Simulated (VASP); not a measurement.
# CdAu (P4mm) in VASP: notebook, part 2 of 3

VASP 6.6.1. The steps go on from the part before.

## 3. Single point, PBEsol (all Au atoms moved +0.375 Å, as atom 2 along Cartesian [0 1 0])

INCAR

```
  ALGO = Fast
  EDIFF = 1E-6
  ENCUT = 520
  GGA = PS
  ISIF = 2
  ISMEAR = 0
  LASPH = T
  LCHARG = F
  LREAL = F
  LWAVE = F
  NBANDS = 18
  NELM = 100
  PREC = Accurate
  SIGMA = 0.15
```

KPOINTS

```
k-points
0
Gamma
  14 14 14
```

POSCAR

```
CdAu
1.0
    3.3400000000      0.0000000000      0.0000000000
    0.0000000000      3.3400000000      0.0000000000
    0.0000000000      0.0000000000      3.3400000000
Cd Au
1 1
Direct
    0.5000000000      0.5000000000      0.5000000000
    0.0000000000      0.1122754491      0.0000000000
```

Potentials or basis: VASP PAW PBE potentials, release 64 (Cd, Au).

Command:

```bash
> cat potpaw_PBE.64/Cd/POTCAR potpaw_PBE.64/Au/POTCAR > POTCAR
> mpirun -np 1 vasp_std > vasp.out
```

OUTCAR:

```text
EDIFF = 1E-6
   ENCUT = 520
   GGA = PS
   ISIF = 2
   ISMEAR = 0
   LASPH = T
   LREAL = F
   NELM = 100
   PREC = Accurate

 ion  position               nearest neighbor table
   1  0.500  0.500  0.500-   2 2.69   2 2.69   2 2.69   2 2.69   2 3.12   2 3.12   2 3.12   2 3.12

   2  0.000  0.112  0.000-   1 2.69   1 2.69   1 2.69   1 2.69   1 3.12   1 3.12   1 3.12   1 3.12

  LATTYP: Found a simple cubic cell.
 ALAT       =     3.3400000000

  Lattice vectors:

 A1 = (   3.3400000000,   0.0000000000,   0.0000000000)
 A2 = (   0.0000000000,   3.3400000000,   0.0000000000)
 A3 = (   0.0000000000,   0.0000000000,   3.3400000000)

Analysis of symmetry for initial positions (statically):
=====================================================================
 Subroutine PRICEL returns:
 Original cell was already a primitive cell.

 Routine SETGRP: Setting up the symmetry group for a
 simple cubic supercell.

 Subroutine GETGRP returns: Found  8 space group operations
 (whereof  8 operations were pure point group operations)
 out of a pool of 48 trial point group operations.

The static configuration has the point symmetry C_4v.

Analysis of symmetry for dynamics (positions and initial velocities):
=====================================================================
 Subroutine PRICEL returns:
 Original cell was already a primitive cell.

 Routine SETGRP: Setting up the symmetry group for a
 simple cubic supercell.

 Subroutine GETGRP returns: Found  8 space group operations
 (whereof  8 operations were pure point group operations)
 out of a pool of 48 trial point group operations.

The dynamic configuration has the point symmetry C_4v.

 Subroutine INISYM returns: Found  8 space group operations
 (whereof  8 operations are pure point group operations),
 and found     1 'primitive' translations

----------------------------------------------------------------------------------------
[... 106 lines left out ...]
   EMIN   =  10.00;   EMAX   =-10.00  energy-range for DOS
   EFERMI =   0.00;   METHOD = LEGACY
   ISMEAR =     0;   SIGMA  =   0.15  broadening in eV -4-tet -1-fermi 0-gaus
   EFERMI_NEDOS =   21; number of points for ismear=-14 and -15
   IALGO  =     68    algorithm
   IMIX   =      4    mixing-type and parameters
     AMIX     =   0.40;   BMIX     =  1.00
     AMIX_MAG =   1.60;   BMIX_MAG =  1.00
  volume/ion in A,a.u.               =      18.63       125.72
  Fermi-wavevector in a.u.,A,eV,Ry     =   1.393919  2.634126 26.436271  1.943011
  Thomas-Fermi vector in A             =   2.517519
   LORBIT       =      0    0 simple, 1 ext, 2 COOP (PROOUT), +10 PAW based schemes
   GGA     = PS    functional components
   LHFCALC =     F    Hartree Fock is set to
   AEXX    =    0.0000 exact exchange contribution
   IVDW    =     0    specifies the selected vdW correction
   LEPSILON=     F    determine dielectric tensor
   LRPA    =     F    only Hartree local field effects (RPA)
 non-spin polarized calculation
 RMM-DIIS sequential band-by-band and
 Gauss-broadening in eV      SIGMA  =   0.15
  energy-cutoff  :      520.00
  volume of cell :       37.26
 maximum number of plane-waves:      1024
 NGX is ok and might be reduce to    28
   NGX = 13   NGY = 13   NGZ = 13

 number of electron      23.0000001 magnetization

 Free energy of the ion-electron system (eV)
  ---------------------------------------------------
  ext. energy  EPLUGINS =         0.00000000
  ---------------------------------------------------
  free energy    TOTEN  =        -5.21127550 eV

  energy without entropy =       -5.20513990  energy(sigma->0) =       -5.20820770

 E-fermi :   5.9798     XC(G=0): -12.1587

 val. band max:        5.9542023710   @ k =   0.2857   0.0714   0.3571
 cond. band min:       5.9923524003   @ k =   0.0000   0.2857   0.0000
 fundamental gap:      0.0381500293
 Fermi energy:         5.9798399049

 k-point     1 :       0.0000    0.0000    0.0000
  band No.  band energies     occupation
      1      -3.6967      2.00000
      2      -3.5334      2.00000
      3      -3.3666      2.00000
      4      -2.8383      2.00000
      5      -2.6671      2.00000
      6      -2.6671      2.00000
[... 481 lines left out ...]
      5      -2.6710      2.00000
      6      -2.1969      2.00000
[... 10 lines left out ...]
     17      19.7118      0.00000
     18      20.9202      0.00000

 [... further k-points ...]
[... 5 lines left out ...]
  --------------------------------------------------------------------------------------
  -------------------------------------------------------------------------------------
  Total        1.4443334      0.0813651      1.4443334      0.0000000      0.0000000      0.0000000
  in kB       62.1067251      3.4987205     62.1067251      0.0000000      0.0000000      0.0000000
  external PRESSURE =      42.5707235 kB  Pullay stress =       0.0000000 kB

 VOLUME and BASIS-vectors are now :
 -----------------------------------------------------------------------------
  energy-cutoff  :      520.00
  volume of cell :       37.26
      direct lattice vectors                 reciprocal lattice vectors
     3.340000000  0.000000000  0.000000000     0.299401198  0.000000000  0.000000000
     0.000000000  3.340000000  0.000000000     0.000000000  0.299401198  0.000000000
     0.000000000  0.000000000  3.340000000     0.000000000  0.000000000  0.299401198

 POSITION                                       TOTAL-FORCE (eV/Angst)
 -----------------------------------------------------------------------------------
      1.67000      1.67000      1.67000        -0.000000      1.348963      0.000000
      0.00000      0.37500      0.00000         0.000000     -1.348963     -0.000000
 -----------------------------------------------------------------------------------
    total drift:                                0.000000     -0.001743      0.000000

  FREE ENERGIE OF THE ION-ELECTRON SYSTEM (eV)
  ---------------------------------------------------
  free  energy   TOTEN  =        -5.2112755022 eV

  energy  without entropy=       -5.2051398998  energy(sigma->0) =       -5.20820770
```

OSZICAR:

```text
N       E                     dE             d eps       ncg     rms          rms(c)
DAV:   1     0.149845194248E+03    0.14985E+03   -0.11811E+04 10376   0.122E+03
DAV:   2    -0.250082550578E+01   -0.15235E+03   -0.14631E+03 10792   0.309E+02
DAV:   3    -0.564123767074E+01   -0.31404E+01   -0.31315E+01 11722   0.502E+01
DAV:   4    -0.565147521565E+01   -0.10238E-01   -0.10237E-01 10972   0.261E+00
DAV:   5    -0.565155615928E+01   -0.80944E-04   -0.80944E-04 11184   0.256E-01    0.939E+00
RMM:   6    -0.525221976732E+01    0.39934E+00   -0.83063E-01 10380   0.705E+00    0.587E+00
RMM:   7    -0.521728676901E+01    0.34933E-01   -0.63778E-02 10629   0.199E+00    0.305E+00
RMM:   8    -0.521140419000E+01    0.58826E-02   -0.10100E-02 10768   0.990E-01    0.165E-01
RMM:   9    -0.521129011070E+01    0.11408E-03   -0.91615E-04 11054   0.245E-01    0.109E-01
RMM:  10    -0.521127710413E+01    0.13007E-04   -0.22069E-04 11239   0.119E-01    0.416E-02
RMM:  11    -0.521127494018E+01    0.21639E-05   -0.43832E-05 11342   0.570E-02    0.146E-02
RMM:  12    -0.521127550219E+01   -0.56201E-06   -0.81899E-06  9648   0.207E-02
   1 F= -.52112755E+01 E0= -.52082077E+01  d E =-.613560E-02
```

stdout:

```text
POSCAR found type information on POSCAR CdAu
 POSCAR found :  2 types and       2 ions
 scaLAPACK will be used
 -----------------------------------------------------------------------------
|                                                                             |
|                                                                             |
|     You enforced a specific xc type in the INCAR file but a different       |
|     I HOPE YOU KNOW WHAT YOU ARE DOING!                                     |
|                                                                             |
 -----------------------------------------------------------------------------

 LDA part: xc-table for (Slater+PW92), standard interpolation
 POSCAR, INCAR and KPOINTS ok, starting setup
 FFT: planning ... GRIDC
 FFT: planning ... GRID_SOFT
 FFT: planning ... GRID
 WAVECAR not read
 entering main loop
```

Wall time 79 s (1 thread of Oxide Virtual Turin-like, shared host); peak memory 0.29 GiB.

Results:

```
Free energy            : -5.2113 eV
Pressure               : 4.3 GPa
Largest force          : 1.349 eV/Å
Band gap on the k mesh : zero (an odd number of electrons rules out a gap without spin polarisation)
```

Forces in eV/Å, atoms in the order of the input:
```
Cd   0.000  1.349  0.000
Au   0.000 -1.349  0.000
```

Stress tensor (GPa, compression positive):
```
6.21 0.00 0.00
0.00 0.35 0.00
0.00 0.00 6.21
```

Caveat: the cell differs from its parent crystal (all Au atoms moved +0.375 Å, as atom 2 along Cartesian [0 1 0]); the stress differs along the axes, from 0 to 6 GPa; the PAW data sets were made with another functional, which shifts forces and pressure a little; spin-orbit coupling is left out, which moves the levels of the heavy elements.

## 4. Single point, PBEsol (all Au atoms moved -0.250 Å, as atom 2 along Cartesian [0 1 0])

INCAR

```
SYSTEM = CdAu
ALGO     = Fast           ! electronic algorithm
EDIFF    = 1E-6           ! SCF threshold, eV
ENCUT    = 520            ! plane-wave cutoff, eV
GGA      = PS             ! functional
ISIF     = 2              ! what is computed and relaxed
ISMEAR   = 0              ! smearing method
LASPH    = .TRUE.         ! aspherical terms in the spheres
LCHARG   = .FALSE.        ! write CHGCAR
LREAL    = .FALSE.        ! projectors in reciprocal space
LWAVE    = .FALSE.        ! write WAVECAR
NBANDS   = 18             ! bands
NELM     = 80             ! most SCF steps
PREC     = Accurate       ! precision mode
SIGMA    = 0.15           ! smearing width, eV
```

KPOINTS

```
k-points
0
G
  14 14 14
  0 0 0
```

POSCAR, as its differences from that of step 3:

```diff
@@ -9,2 +9,2 @@
     0.5000000000      0.5000000000      0.5000000000
-    0.0000000000      0.1122754491      0.0000000000
+    0.0000000000     -0.0748502994      0.0000000000
```

Command:

```bash
> cat potpaw_PBE.64/Cd/POTCAR potpaw_PBE.64/Au/POTCAR > POTCAR
> mpirun -np 1 vasp_std > vasp.out
```

Wall time 98 s (1 thread of Oxide Virtual Turin-like, shared host); peak memory 0.28 GiB.

The run converged. Its results:

- Free energy: -5.3519 eV
- Pressure: 1.0 GPa
- Largest force: 0.904 eV/Å
- Band gap on the k mesh: zero (an odd number of electrons rules out a gap without spin polarisation)

Forces on the atoms (eV/Å):
```
Cd   0.000 -0.904  0.000
Au   0.000  0.904  0.000
```

Stress tensor (GPa, compression positive):
```
 1.80  0.00  0.00
 0.00 -0.75  0.00
 0.00  0.00  1.80
```

Levels at points of the mesh, in eV from the Fermi level:
```csv
k point,band 10,band 11,band 12,band 13,band 14,band 15
"(0.00, 0.00, 0.00)",-3.66,-3.60,4.81,4.81,5.10,7.95
"(0.50, 0.00, 0.00)",-4.33,-3.76,-2.65,9.61,9.78,10.51
"(0.00, 0.50, 0.00)",-4.57,-3.80,-2.55,9.93,9.93,10.39
"(0.50, 0.50, 0.00)",-3.23,-1.66,-1.62,0.44,2.34,11.03
"(0.50, 0.00, 0.50)",-3.25,-1.60,-1.60,0.43,2.39,11.22
"(0.50, 0.50, 0.50)",-3.19,1.98,2.19,3.50,3.50,3.93
```

Caveat: the cell differs from its parent crystal (all Au atoms moved -0.250 Å, as atom 2 along Cartesian [0 1 0]); the PAW data sets were made with another functional, which shifts forces and pressure a little; spin-orbit coupling is left out, which moves the levels of the heavy elements.

(Part 2 of 3 ends here.)

The gap in the log of VASP goes by the Fermi energy; the results here count the filled bands.